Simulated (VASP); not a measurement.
# PW (Pnma) in VASP: a series of runs, part 2 of 2

VASP 6.6.1. The steps go on from the part before.

**4. Single point, PBEsol**

This run uses another cell than the first one, of 13.67 Å³/atom.

INCAR

```
PREC = Accurate
ENCUT = 520
EDIFF = 1E-7
ISMEAR = -1
SIGMA = 0.1
LREAL = False
LASPH = True
NELM = 80
ALGO = Normal
ISIF = 2
LWAVE = False
LCHARG = False
GGA = PS
NBANDS = 48
```

KPOINTS

```
Automatic mesh
0
Gamma
  5 8 5
```

POSCAR

```
PW
1.0
    5.6200829719      0.0000000000      0.0000000000
    0.0000000000      3.1831080397      0.0000000000
    0.0000000000      0.0000000000      6.1135728533
P W
4 4
Direct
    0.8000000000      0.7500000000      0.6200000000
    0.2000000000      0.2500000000      0.3800000000
    0.7000000000      0.2500000000      0.1200000000
    0.3000000000      0.7500000000      0.8800000000
    0.0000000000      0.7500000000      0.1750000000
    0.0000000000      0.2500000000      0.8250000000
    0.5000000000      0.2500000000      0.6750000000
    0.5000000000      0.7500000000      0.3250000000
```

Potentials or basis: VASP PAW PBE potentials, release 64 (P, W_sv).

On the command line:

```console
$ cat potpaw_PBE.64/P/POTCAR potpaw_PBE.64/W_sv/POTCAR > POTCAR
$ mpirun -np 1 vasp_std > vasp.out
```

OUTCAR:

```text
PREC = Accurate
   ENCUT = 520
   EDIFF = 1E-7
   ISMEAR = -1
   LREAL = False
   LASPH = True
   NELM = 80
   ISIF = 2
   GGA = PS

 ion  position               nearest neighbor table
   1  0.800  0.750  0.620-   6 2.32   6 2.32   7 2.34   7 2.34   8 2.47   5 2.94
   2  0.200  0.250  0.380-   5 2.32   5 2.32   8 2.34   8 2.34   7 2.47   6 2.94
   3  0.700  0.250  0.120-   8 2.32   8 2.32   5 2.34   5 2.34   6 2.47   7 2.94
   4  0.300  0.750  0.880-   7 2.32   7 2.32   6 2.34   6 2.34   5 2.47   8 2.94
   5  0.000  0.750  0.175-   2 2.32   2 2.32   3 2.34   3 2.34   4 2.47   6 2.67   6 2.67   1 2.94
                             8 2.96   8 2.96
   6  0.000  0.250  0.825-   1 2.32   1 2.32   4 2.34   4 2.34   3 2.47   5 2.67   5 2.67   2 2.94
                             7 2.96   7 2.96
   7  0.500  0.250  0.675-   4 2.32   4 2.32   1 2.34   1 2.34   2 2.47   8 2.67   8 2.67   3 2.94
                             6 2.96   6 2.96
   8  0.500  0.750  0.325-   3 2.32   3 2.32   2 2.34   2 2.34   1 2.47   7 2.67   7 2.67   4 2.94
                             5 2.96   5 2.96

  LATTYP: Found a simple orthorhombic cell.
 ALAT       =     3.1831080397
 B/A-ratio  =     1.7655960469
 C/A-ratio  =     1.9206300185

  Lattice vectors:

 A1 = (   0.0000000000,  -3.1831080397,   0.0000000000)
 A2 = (   5.6200829719,   0.0000000000,   0.0000000000)
 A3 = (   0.0000000000,   0.0000000000,   6.1135728533)

Analysis of symmetry for initial positions (statically):
=====================================================================
 Subroutine PRICEL returns:
 Original cell was already a primitive cell.

 Routine SETGRP: Setting up the symmetry group for a
 simple orthorhombic supercell.

 Subroutine GETGRP returns: Found  8 space group operations
 (whereof  2 operations were pure point group operations)
 out of a pool of  8 trial point group operations.

The static configuration has the point symmetry S_2 .
 The point group associated with its full space group is D_2h.

Analysis of symmetry for dynamics (positions and initial velocities):
=====================================================================
 Subroutine PRICEL returns:
 Original cell was already a primitive cell.

 Routine SETGRP: Setting up the symmetry group for a
 simple orthorhombic supercell.

 Subroutine GETGRP returns: Found  8 space group operations
 (whereof  2 operations were pure point group operations)
 out of a pool of  8 trial point group operations.

The dynamic configuration has the point symmetry S_2 .
 The point group associated with its full space group is D_2h.

 Subroutine INISYM returns: Found  8 space group operations
 (whereof  2 operations are pure point group operations),
 and found     1 'primitive' translations

----------------------------------------------------------------------------------------

                                     Primitive cell

  volume of cell :     109.3677

  direct lattice vectors                    reciprocal lattice vectors
     5.620082972  0.000000000  0.000000000     0.177933316  0.000000000  0.000000000
     0.000000000  3.183108040  0.000000000     0.000000000  0.314158360  0.000000000
     0.000000000  0.000000000  6.113572853     0.000000000  0.000000000  0.163570472

  length of vectors
     5.620082972  3.183108040  6.113572853     0.177933316  0.314158360  0.163570472
[... 72 lines left out ...]
  0.200000  0.250000  0.200000      8.000000
  0.400000  0.250000  0.200000      8.000000
 [... further k-points ...]
   k-points           NKPTS =     45   k-points in BZ     NKDIM =     45   number of bands    NBANDS=     48
   number of dos      NEDOS =    301   number of ions     NIONS =      8
   total plane-waves  NPLWV =  48384
   dimension x,y,z NGX =    42 NGY =   24 NGZ =   48
   dimension x,y,z NGXF=    84 NGYF=   48 NGZF=   96
   ions per type =               4   4
   NGX,Y,Z   is equivalent  to a cutoff of  12.42, 12.53, 13.05 a.u.
   NGXF,Y,Z  is equivalent  to a cutoff of  24.85, 25.07, 26.11 a.u.
 SYSTEM =  unknown system
   PREC   = accura    normal or accurate (medium, high low for compatibility)
   ISTART =      0    job   : 0-new  1-cont  2-samecut
   ICHARG =      2    charge: 1-file 2-atom 10-const
   ISPIN  =      1    spin polarized calculation?
   LNONCOLLINEAR =      F non collinear calculations
   LSORBIT =      F    spin-orbit coupling
   LASPH  =      T    aspherical Exc in radial PAW
   ENCUT  =  520.0 eV  38.22 Ry    6.18 a.u.  10.45  5.92 11.37*2*pi/ulx,y,z
   NELM   =     80;   NELMIN=  2; NELMDL= -5     # of ELM steps
   EDIFF  = 0.1E-06   stopping-criterion for ELM
   LREAL  =      F    real-space projection
   EDIFFG = 0.1E-05   stopping-criterion for IOM
   NSW    =      0    number of steps for IOM
   IBRION =     -1    ionic relax: 0-MD 1-quasi-New 2-CG
   NFREE  =      0    steps in history (QN), initial steepest desc. (CG)
   ISIF   =      2    stress and relaxation
   ISYM   =      2    0-nonsym 1-usesym 2-fastsym
   POTIM  = 0.5000    time-step for ionic-motion
   TEBEG  =    0.0;   TEEND  =   0.0 temperature during run
   PSTRESS=    0.0 pullay stress
   NELECT =      76.0000    total number of electrons
   NUPDOWN=      -1.0000    fix difference up-down
   EMIN   =  10.00;   EMAX   =-10.00  energy-range for DOS
   EFERMI =   0.00;   METHOD = LEGACY
   ISMEAR =    -1;   SIGMA  =   0.10  broadening in eV -4-tet -1-fermi 0-gaus
   EFERMI_NEDOS =   21; number of points for ismear=-14 and -15
   IALGO  =     38    algorithm
   IMIX   =      4    mixing-type and parameters
     AMIX     =   0.40;   BMIX     =  1.00
     AMIX_MAG =   1.60;   BMIX_MAG =  1.00
  volume/ion in A,a.u.               =      13.67        92.26
  Fermi-wavevector in a.u.,A,eV,Ry     =   1.450050  2.740197 28.608220  2.102645
  Thomas-Fermi vector in A             =   2.567706
   LORBIT       =      0    0 simple, 1 ext, 2 COOP (PROOUT), +10 PAW based schemes
   GGA     = PS    functional components
   LHFCALC =     F    Hartree Fock is set to
   AEXX    =    0.0000 exact exchange contribution
   IVDW    =     0    specifies the selected vdW correction
   LEPSILON=     F    determine dielectric tensor
   LRPA    =     F    only Hartree local field effects (RPA)
 non-spin polarized calculation
  energy-cutoff  :      520.00
  volume of cell :      109.37
 maximum number of plane-waves:      2969
 NGX is ok and might be reduce to    42
   NGX = 21   NGY = 11   NGZ = 23

 number of electron      75.9999985 magnetization

 Free energy of the ion-electron system (eV)
  ---------------------------------------------------
  ext. energy  EPLUGINS =         0.00000000
  ---------------------------------------------------
  free energy    TOTEN  =       -78.58834617 eV

  energy without entropy =      -78.46063027  energy(sigma->0) =      -78.52448822

 E-fermi :  12.1002     XC(G=0): -13.0751

 val. band max:       12.0988893831   @ k =   0.0000   0.0000   0.4000
 cond. band min:      12.1094942262   @ k =   0.0000   0.2500   0.2000
 fundamental gap:      0.0106048431
 Fermi energy:        12.1001782803

 k-point     1 :       0.0000    0.0000    0.0000
  band No.  band energies     occupation
      1     -62.0441      2.00000
      2     -62.0193      2.00000
      3     -61.9582      2.00000
      4     -61.9334      2.00000
      5     -26.7909      2.00000
      6     -26.7761      2.00000
[... 1213 lines left out ...]
     47      16.0953      0.00000
     48      16.5625      0.00000

 [... further k-points ...]

------------------------ aborting loop because EDIFF is reached ----------------------------------------

  FORCE on cell =-STRESS in cart. coord.  units (eV):
  Direction    XX          YY          ZZ          XY          YZ          ZX
  --------------------------------------------------------------------------------------
  -------------------------------------------------------------------------------------
  Total       21.0265260     27.7878336     20.0069559      0.0000000      0.0000000      0.0000000
  in kB      308.0270867    407.0765382    293.0909435      0.0000000      0.0000000      0.0000000
  external PRESSURE =     336.0648562 kB  Pullay stress =       0.0000000 kB

 VOLUME and BASIS-vectors are now :
 -----------------------------------------------------------------------------
  energy-cutoff  :      520.00
  volume of cell :      109.37
      direct lattice vectors                 reciprocal lattice vectors
     5.620082972  0.000000000  0.000000000     0.177933316  0.000000000  0.000000000
     0.000000000  3.183108040  0.000000000     0.000000000  0.314158360  0.000000000
     0.000000000  0.000000000  6.113572853     0.000000000  0.000000000  0.163570472

 POSITION                                       TOTAL-FORCE (eV/Angst)
 -----------------------------------------------------------------------------------
      4.49607      2.38733      3.79042         0.145611      0.000000     -3.419496
      1.12402      0.79578      2.32316        -0.145611     -0.000000      3.419496
      3.93406      0.79578      0.73363        -0.145611      0.000000     -3.419496
      1.68602      2.38733      5.37994         0.145611     -0.000000      3.419496
      0.00000      2.38733      1.06988        -0.239500      0.000000      0.964450
      0.00000      0.79578      5.04370         0.239500      0.000000     -0.964450
      2.81004      0.79578      4.12666         0.239500     -0.000000      0.964450
      2.81004      2.38733      1.98691        -0.239500     -0.000000     -0.964450
 -----------------------------------------------------------------------------------
    total drift:                                0.000000      0.000000      0.000000

  FREE ENERGIE OF THE ION-ELECTRON SYSTEM (eV)
  ---------------------------------------------------
  free  energy   TOTEN  =       -78.5883461673 eV

  energy  without entropy=      -78.4606302748  energy(sigma->0) =      -78.52448822
```

Wall time 1.9 min (1 thread of Intel Xeon Platinum 8488C (Sapphire Rapids), shared host); peak memory 0.32 GiB.

Results:

* Free energy: -78.5883 eV
* Pressure: 33.6 GPa
* Largest force: 3.423 eV/Å
* Band gap on the k mesh: zero (bands 38 and 39 overlap by 1.42 eV)

Forces on the atoms (eV/Å):
```
P    0.146  0.000 -3.419
P   -0.146  0.000  3.419
P   -0.146  0.000 -3.419
P    0.146  0.000  3.419
W   -0.239  0.000  0.964
W    0.239  0.000 -0.964
W    0.239  0.000  0.964
W   -0.239  0.000 -0.964
```

Caveat: the stress differs along the axes, from 29 to 41 GPa; the PAW data sets were made with another functional, which shifts forces and pressure a little; spin-orbit coupling is left out, which moves the levels of the heavy elements.

**5. The runs side by side**

```csv
cell,gap on the mesh (eV),pressure (GPa),largest force (eV/Å)
"a = 5.520, b = 3.126, c = 6.004 Å, 8 atoms",none,55.9,4.06
"a = 5.570, b = 3.155, c = 6.059 Å, 8 atoms",none,44.1,3.73
"a = 5.620, b = 3.183, c = 6.114 Å, 8 atoms",none,33.6,3.42
```

Alike in all rows: task single point; level PBEsol; potentials or basis VASP PAW PBE potentials, release 64 (P, W_sv); no spin polarisation; k mesh 5 × 8 × 5; cutoff (eV) 520; smearing fermi-dirac 0.1 eV.

Caveats: the PAW data sets were made with another functional, which shifts forces and pressure a little; spin-orbit coupling is left out, which moves the levels of the heavy elements; the stress differs along the axes, from 49 to 65 GPa (at least some runs); the stress differs along the axes, from 39 to 52 GPa (at least some runs); the stress differs along the axes, from 29 to 41 GPa (at least some runs).

Total energies depend on the potentials used, so only differences within one code and one set of settings carry meaning.
